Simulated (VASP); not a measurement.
## MnAs: a series over U

Aim: follow the moments and the gap of MnAs as U grows. The start is a cell from a database of measured crystal structures.

Calculated with VASP 6.6.1; PBEsol, spin-polarised from a ferromagnetic start; plane waves and PAW (As, Mn_pv), in the first sound run; inputs show where later runs differ.

This is a report of a sequence of runs, with most program output left out.

The database entry behind the starting cell differs from later determinations by our own check (0.1 to 0.3 % short, probably kX units), so it need not match the best structure at ambient conditions.

### Step 1. The structure

The structure is hexagonal, space group P6_3/mmc (No. 194). Conventional cell: a = 3.710 Å, b = 3.710 Å, c = 5.691 Å, α = 90.00°, β = 90.00°, γ = 120.00°. Nearest to As lie 6 Mn at 2.57 Å. Nearest to Mn lie 6 As at 2.57 Å and 2 Mn at 2.85 Å. Farther neighbours are not listed.

### Step 2. Series over U, start order fm, U 0

U penalises partly filled orbitals; repeating the run over U shows how far moments and gap depend on it.

INCAR

```
SYSTEM = MnAs
PREC = Accurate
ENCUT = 350
EDIFF = 1E-06
NELM = 150
ISMEAR = 0
SIGMA = 0.05
LREAL = .FALSE.
ALGO = Normal
GGA = PS
NBANDS = 27
ISPIN = 2
MAGMOM = 0 0 4 4
LASPH = .TRUE.
LMAXMIX = 4
LORBIT = 11
LWAVE = .FALSE.
LCHARG = .FALSE.
AMIX = 0.2
BMIX = 1E-04
AMIX_MAG = 0.8
BMIX_MAG = 1E-04
NEDOS = 1200
```

POSCAR

```
MnAs
1.0
    3.7100000000      0.0000000000      0.0000000000
   -1.8550000000      3.2129542480      0.0000000000
    0.0000000000      0.0000000000      5.6910000000
As Mn
2 2
Direct
    0.6666666667      0.3333333333      0.7500000000
    0.3333333333      0.6666666667      0.2500000000
    0.0000000000      0.0000000000      0.5000000000
    0.0000000000      0.0000000000      0.0000000000
```

KPOINTS

```
Automatic mesh
0
Gamma
5 5 3
0 0 0
```

The projector-augmented-wave data sets are As and Mn_pv (PBE family, release 64).

Run with:

```sh
$ mpirun -np 1 vasp_std
```

Run time: 13 s. Hardware: 1 MPI rank of Intel Xeon 6975P-C (Granite Rapids), shared host; peak memory 0.17 GiB.

The magnetic state follows from one typed start and may not be the lowest. The k-mesh is coarse for a metal. The PAW data sets were made with PBE, which is usual practice but a small mismatch for other functionals.

This step gave:

```yaml
electronic_cycles: 15
electrons: 36
free_energy_toten: -30.23 eV
energy_at_zero_smearing: -30.23 eV
fermi_energy: 6.607 eV
moment_of_the_cell_from_the_last_line_of_the_log: 6.389 μB
labelled_metallic_from_the_levels_on_this_mesh: yes
```

Spin moment in the PAW sphere by atom:

| atom | spin moment in the PAW sphere (μB) |
| --- | --- |
| As1 | -0.11 |
| As2 | -0.11 |
| Mn3 | 3.21 |
| Mn4 | 3.21 |

Energy at zero smearing: -30.22755 eV.

### Step 3. Series over U, start order AFM, U 0

This step: PBEsol, spin-polarised from an antiferromagnetic start; plane waves and PAW (As, Mn_pv) (VASP 6.6.1).

INCAR: that of step 2 with these lines changed.

```diff
@@ -12,3 +12,3 @@
 ISPIN = 2
-MAGMOM = 0 0 4 4
+MAGMOM = 0 0 4 -4
 LASPH = .TRUE.
```

POSCAR is that of step 2.

KPOINTS is that of step 2.

Run with:

```sh
$ mpirun -np 1 vasp_std
```

It took 13 s on 1 MPI rank; peak memory 0.17 GiB.

This step gave:

```
free energy (TOTEN)     : -30.15 eV
energy at zero smearing : -30.15 eV
Fermi energy            : 6.590 eV
```

Spin moment in the PAW sphere by atom:

| atom | spin moment in the PAW sphere (μB) |
| --- | --- |
| As1 | 0.00 |
| As2 | 0.00 |
| Mn3 | 3.00 |
| Mn4 | -3.00 |

Energy at zero smearing: -30.15054 eV.

The run ends at a pressure of -11.14 GPa.

### Step 4. Series over U, start order fm, U 3

This step: PBEsol, DFT+U (Mn d 3 eV), spin-polarised from a ferromagnetic start; plane waves and PAW (As, Mn_pv) (VASP 6.6.1).

INCAR: that of step 3 with these lines changed.

```diff
@@ -12,3 +12,9 @@
 ISPIN = 2
-MAGMOM = 0 0 4 -4
+MAGMOM = 0 0 4 4
+LDAU = .TRUE.
+LDAUTYPE = 2
+LDAUL = -1 2
+LDAUU = 0 3
+LDAUJ = 0 0
+LDAUPRINT = 1
 LASPH = .TRUE.
```

POSCAR is that of step 3.

KPOINTS is that of step 3.

Run with:

```sh
$ mpirun -np 1 vasp_std
```

Run time: 12 s. Hardware: 1 MPI rank; peak memory 0.17 GiB.

A U on the itinerant d states of such a compound is hard to justify; it moves the bands at the Fermi level and favours large moments.

The density of states is cut at 5.3 eV, since the bands computed begin to run out above.

Energy at zero smearing: -26.68406 eV.

### Step 5. Series over U, start order AFM, U 3

This step: PBEsol, DFT+U (Mn d 3 eV), spin-polarised from an antiferromagnetic start; plane waves and PAW (As, Mn_pv) (VASP 6.6.1).

INCAR: that of step 4 with these lines changed.

```diff
@@ -12,3 +12,3 @@
 ISPIN = 2
-MAGMOM = 0 0 4 4
+MAGMOM = 0 0 4 -4
 LDAU = .TRUE.
```

POSCAR is that of step 4.

KPOINTS is that of step 4.

Run with:

```sh
$ mpirun -np 1 vasp_std
```

Elapsed: 13 s, on 1 MPI rank; peak memory 0.17 GiB.

Spin moment in the PAW sphere by atom:

| atom | spin moment in the PAW sphere (μB) |
| --- | --- |
| As1 | 0.00 |
| As2 | 0.00 |
| Mn3 | 3.90 |
| Mn4 | -3.90 |

Energy at zero smearing: -26.38072 eV.

The run ends at a pressure of 2.62 GPa.

### Step 6. Series over U, start order fm, U 4

This step: PBEsol, DFT+U (Mn d 4 eV), spin-polarised from a ferromagnetic start; plane waves and PAW (As, Mn_pv) (VASP 6.6.1).

INCAR: that of step 5 with these lines changed.

```diff
@@ -12,3 +12,3 @@
 ISPIN = 2
-MAGMOM = 0 0 4 -4
+MAGMOM = 0 0 4 4
 LDAU = .TRUE.
@@ -16,3 +16,3 @@
 LDAUL = -1 2
-LDAUU = 0 3
+LDAUU = 0 4
 LDAUJ = 0 0
```

POSCAR is that of step 5.

KPOINTS is that of step 5.

Run with:

```sh
$ mpirun -np 1 vasp_std
```

Run time: 13 s. Hardware: 1 MPI rank; peak memory 0.17 GiB.

Energy at zero smearing: -25.75958 eV.

The run ends at a pressure of 7.75 GPa.

### Step 7. Series over U, start order AFM, U 4

This step: PBEsol, DFT+U (Mn d 4 eV), spin-polarised from an antiferromagnetic start; plane waves and PAW (As, Mn_pv) (VASP 6.6.1).

INCAR: that of step 6 with these lines changed.

```diff
@@ -12,3 +12,3 @@
 ISPIN = 2
-MAGMOM = 0 0 4 4
+MAGMOM = 0 0 4 -4
 LDAU = .TRUE.
```

POSCAR is that of step 6.

KPOINTS is that of step 6.

Run with:

```sh
$ mpirun -np 1 vasp_std
```

The job ended after 13 s (1 MPI rank; peak memory 0.17 GiB).

Spin moment in the PAW sphere by atom:

| atom | spin moment in the PAW sphere (μB) |
| --- | --- |
| As1 | 0.00 |
| As2 | 0.00 |
| Mn3 | 4.06 |
| Mn4 | -4.06 |

The density of states holds every band computed, so its fall toward the upper end of the range is no gap.

Energy at zero smearing: -25.43040 eV.

### Step 8. Series over U, start order fm, U 4 (run 2)

This step: PBEsol, DFT+U (Mn d 4 eV), spin-polarised from a ferromagnetic start; plane waves and PAW (As, Mn_pv) (VASP 6.6.1).

INCAR: that of step 7 with these lines changed.

```diff
@@ -12,8 +12,8 @@
 ISPIN = 2
-MAGMOM = 0 0 4 -4
+MAGMOM = 0 0 4 4
 LDAU = .TRUE.
-LDAUTYPE = 2
+LDAUTYPE = 4
 LDAUL = -1 2
 LDAUU = 0 4
-LDAUJ = 0 0
+LDAUJ = 0 0.9
 LDAUPRINT = 1
```

POSCAR is that of step 7.

KPOINTS is that of step 7.

Run with:

```sh
$ mpirun -np 1 vasp_std
```

Run time: 14 s. Hardware: 1 MPI rank; peak memory 0.16 GiB.

Spin moment in the PAW sphere by atom:

| atom | spin moment in the PAW sphere (μB) |
| --- | --- |
| As1 | -0.12 |
| As2 | -0.12 |
| Mn3 | 3.76 |
| Mn4 | 3.76 |

Energy at zero smearing: -25.66920 eV.

The run ends at a pressure of 0.19 GPa.

### Step 9. Series over U, start order AFM, U 4 (run 2)

This step: PBEsol, DFT+U (Mn d 4 eV), spin-polarised from an antiferromagnetic start; plane waves and PAW (As, Mn_pv) (VASP 6.6.1).

INCAR: that of step 8 with these lines changed.

```diff
@@ -12,3 +12,3 @@
 ISPIN = 2
-MAGMOM = 0 0 4 4
+MAGMOM = 0 0 4 -4
 LDAU = .TRUE.
```

POSCAR is that of step 8.

KPOINTS is that of step 8.

Run with:

```sh
$ mpirun -np 1 vasp_std
```

Wall time 14 s (1 MPI rank); peak memory 0.17 GiB.

Energy at zero smearing: -25.38732 eV.

The run ends at a pressure of -0.08 GPa.

### Step 10. Series over U, start order fm, U 8

This step: PBEsol, DFT+U (Mn d 8 eV), spin-polarised from a ferromagnetic start; plane waves and PAW (As, Mn_pv) (VASP 6.6.1).

INCAR: that of step 9 with these lines changed.

```diff
@@ -12,8 +12,8 @@
 ISPIN = 2
-MAGMOM = 0 0 4 -4
+MAGMOM = 0 0 4 4
 LDAU = .TRUE.
-LDAUTYPE = 4
+LDAUTYPE = 2
 LDAUL = -1 2
-LDAUU = 0 4
-LDAUJ = 0 0.9
+LDAUU = 0 8
+LDAUJ = 0 0
 LDAUPRINT = 1
```

POSCAR is that of step 9.

KPOINTS is that of step 9.

Run with:

```sh
$ mpirun -np 1 vasp_std
```

Run time: 14 s. Hardware: 1 MPI rank; peak memory 0.17 GiB.

Energy at zero smearing: -22.93177 eV.

The run ends at a pressure of 15.90 GPa.

### Step 11. Series over U, start order AFM, U 8

This step: PBEsol, DFT+U (Mn d 8 eV), spin-polarised from an antiferromagnetic start; plane waves and PAW (As, Mn_pv) (VASP 6.6.1).

INCAR: that of step 10 with these lines changed.

```diff
@@ -12,3 +12,3 @@
 ISPIN = 2
-MAGMOM = 0 0 4 4
+MAGMOM = 0 0 4 -4
 LDAU = .TRUE.
```

POSCAR is that of step 10.

KPOINTS is that of step 10.

Run with:

```sh
$ mpirun -np 1 vasp_std
```

Run time: 14 s. Hardware: 1 MPI rank; peak memory 0.17 GiB.

Spin moment in the PAW sphere by atom:

| atom | spin moment in the PAW sphere (μB) |
| --- | --- |
| As1 | 0.00 |
| As2 | 0.00 |
| Mn3 | 4.48 |
| Mn4 | -4.48 |

The density of states holds every band computed, so its fall toward the upper end of the range is no gap.

Energy at zero smearing: -22.56783 eV.

### Step 12. Summary

This step: DFT+U series, PBEsol; plane waves and PAW (VASP 6.6.1).

This step runs nothing: it gathers the runs above.

Energies at different U are not comparable. U series, by row:

| U (eV) | J (eV) | LDAUTYPE | start | energy (eV/atom) | mean moment (μB) | gap on the mesh (eV) | pressure (GPa) |
| --- | --- | --- | --- | --- | --- | --- | --- |
| 0 | 0 | - | fm | -7.557 | 3.21 | 0 | -8.254 |
| 0 | 0 | - | afm | -7.538 | 3.005 | 0 | -11.14 |
| 3 | 0 | 2 | fm | -6.671 | 3.891 | 0 | 2.75 |
| 3 | 0 | 2 | afm | -6.595 | 3.898 | 0 | 2.622 |
| 4 | 0 | 2 | fm | -6.44 | 4.107 | 0 | 7.75 |
| 4 | 0 | 2 | afm | -6.358 | 4.058 | 0 | 5.896 |
| 4 | 0.9 | 4 | fm | -6.417 | 3.758 | 0 | 0.1941 |
| 4 | 0.9 | 4 | afm | -6.347 | 3.729 | 0 | -0.08169 |
| 8 | 0 | 2 | fm | -5.733 | 4.42 | 0 | 15.9 |
| 8 | 0 | 2 | afm | -5.642 | 4.478 | 0 | 16.25 |

### Step 13. Results

- U = 0 eV, J = 0 eV, fm start: mean size of the moments 3.21 μB
- U = 0 eV, J = 0 eV, afm start: mean size of the moments 3.00 μB
- U = 3 eV, J = 0 eV, fm start: mean size of the moments 3.89 μB
- U = 3 eV, J = 0 eV, afm start: mean size of the moments 3.90 μB
- U = 4 eV, J = 0 eV, fm start: mean size of the moments 4.11 μB
- U = 4 eV, J = 0 eV, afm start: mean size of the moments 4.06 μB
- U = 4 eV, J = 0.9 eV, fm start: mean size of the moments 3.76 μB
- U = 4 eV, J = 0.9 eV, afm start: mean size of the moments 3.73 μB
- U = 8 eV, J = 0 eV, fm start: mean size of the moments 4.42 μB
- U = 8 eV, J = 0 eV, afm start: mean size of the moments 4.48 μB

**Reading.** For the ferromagnetic start without J, from U = 0 to 8 eV the mean moment goes from 3.21 to 4.42 μB, the cell stays metallic, and the pressure goes from -8.3 to 15.9 GPa. A jump between neighbouring rows can also mean that the runs ended in different spin or orbital states. U acts inside the PAW spheres, so the same number means something else in a code with other projectors.

[Lines on the potential files, build, host, timing and source positions are cut from VASP's logs without a mark.]

[Logs are printed without paths, hosts, clocks, repeated set-up lines and the standing remarks that a program may print on its own settings, such as how far it seeks lower states.]

[Hosts, paths, dates, database ids (printed as entryN), source tags and the programs' standing remarks are cut or masked in the printed files.]

[In band tables of VASP the shares of atoms and orbitals are scaled to a sum of 1 inside the atoms' spheres.]

[Runs that stopped without an error message from VASP are left out.]
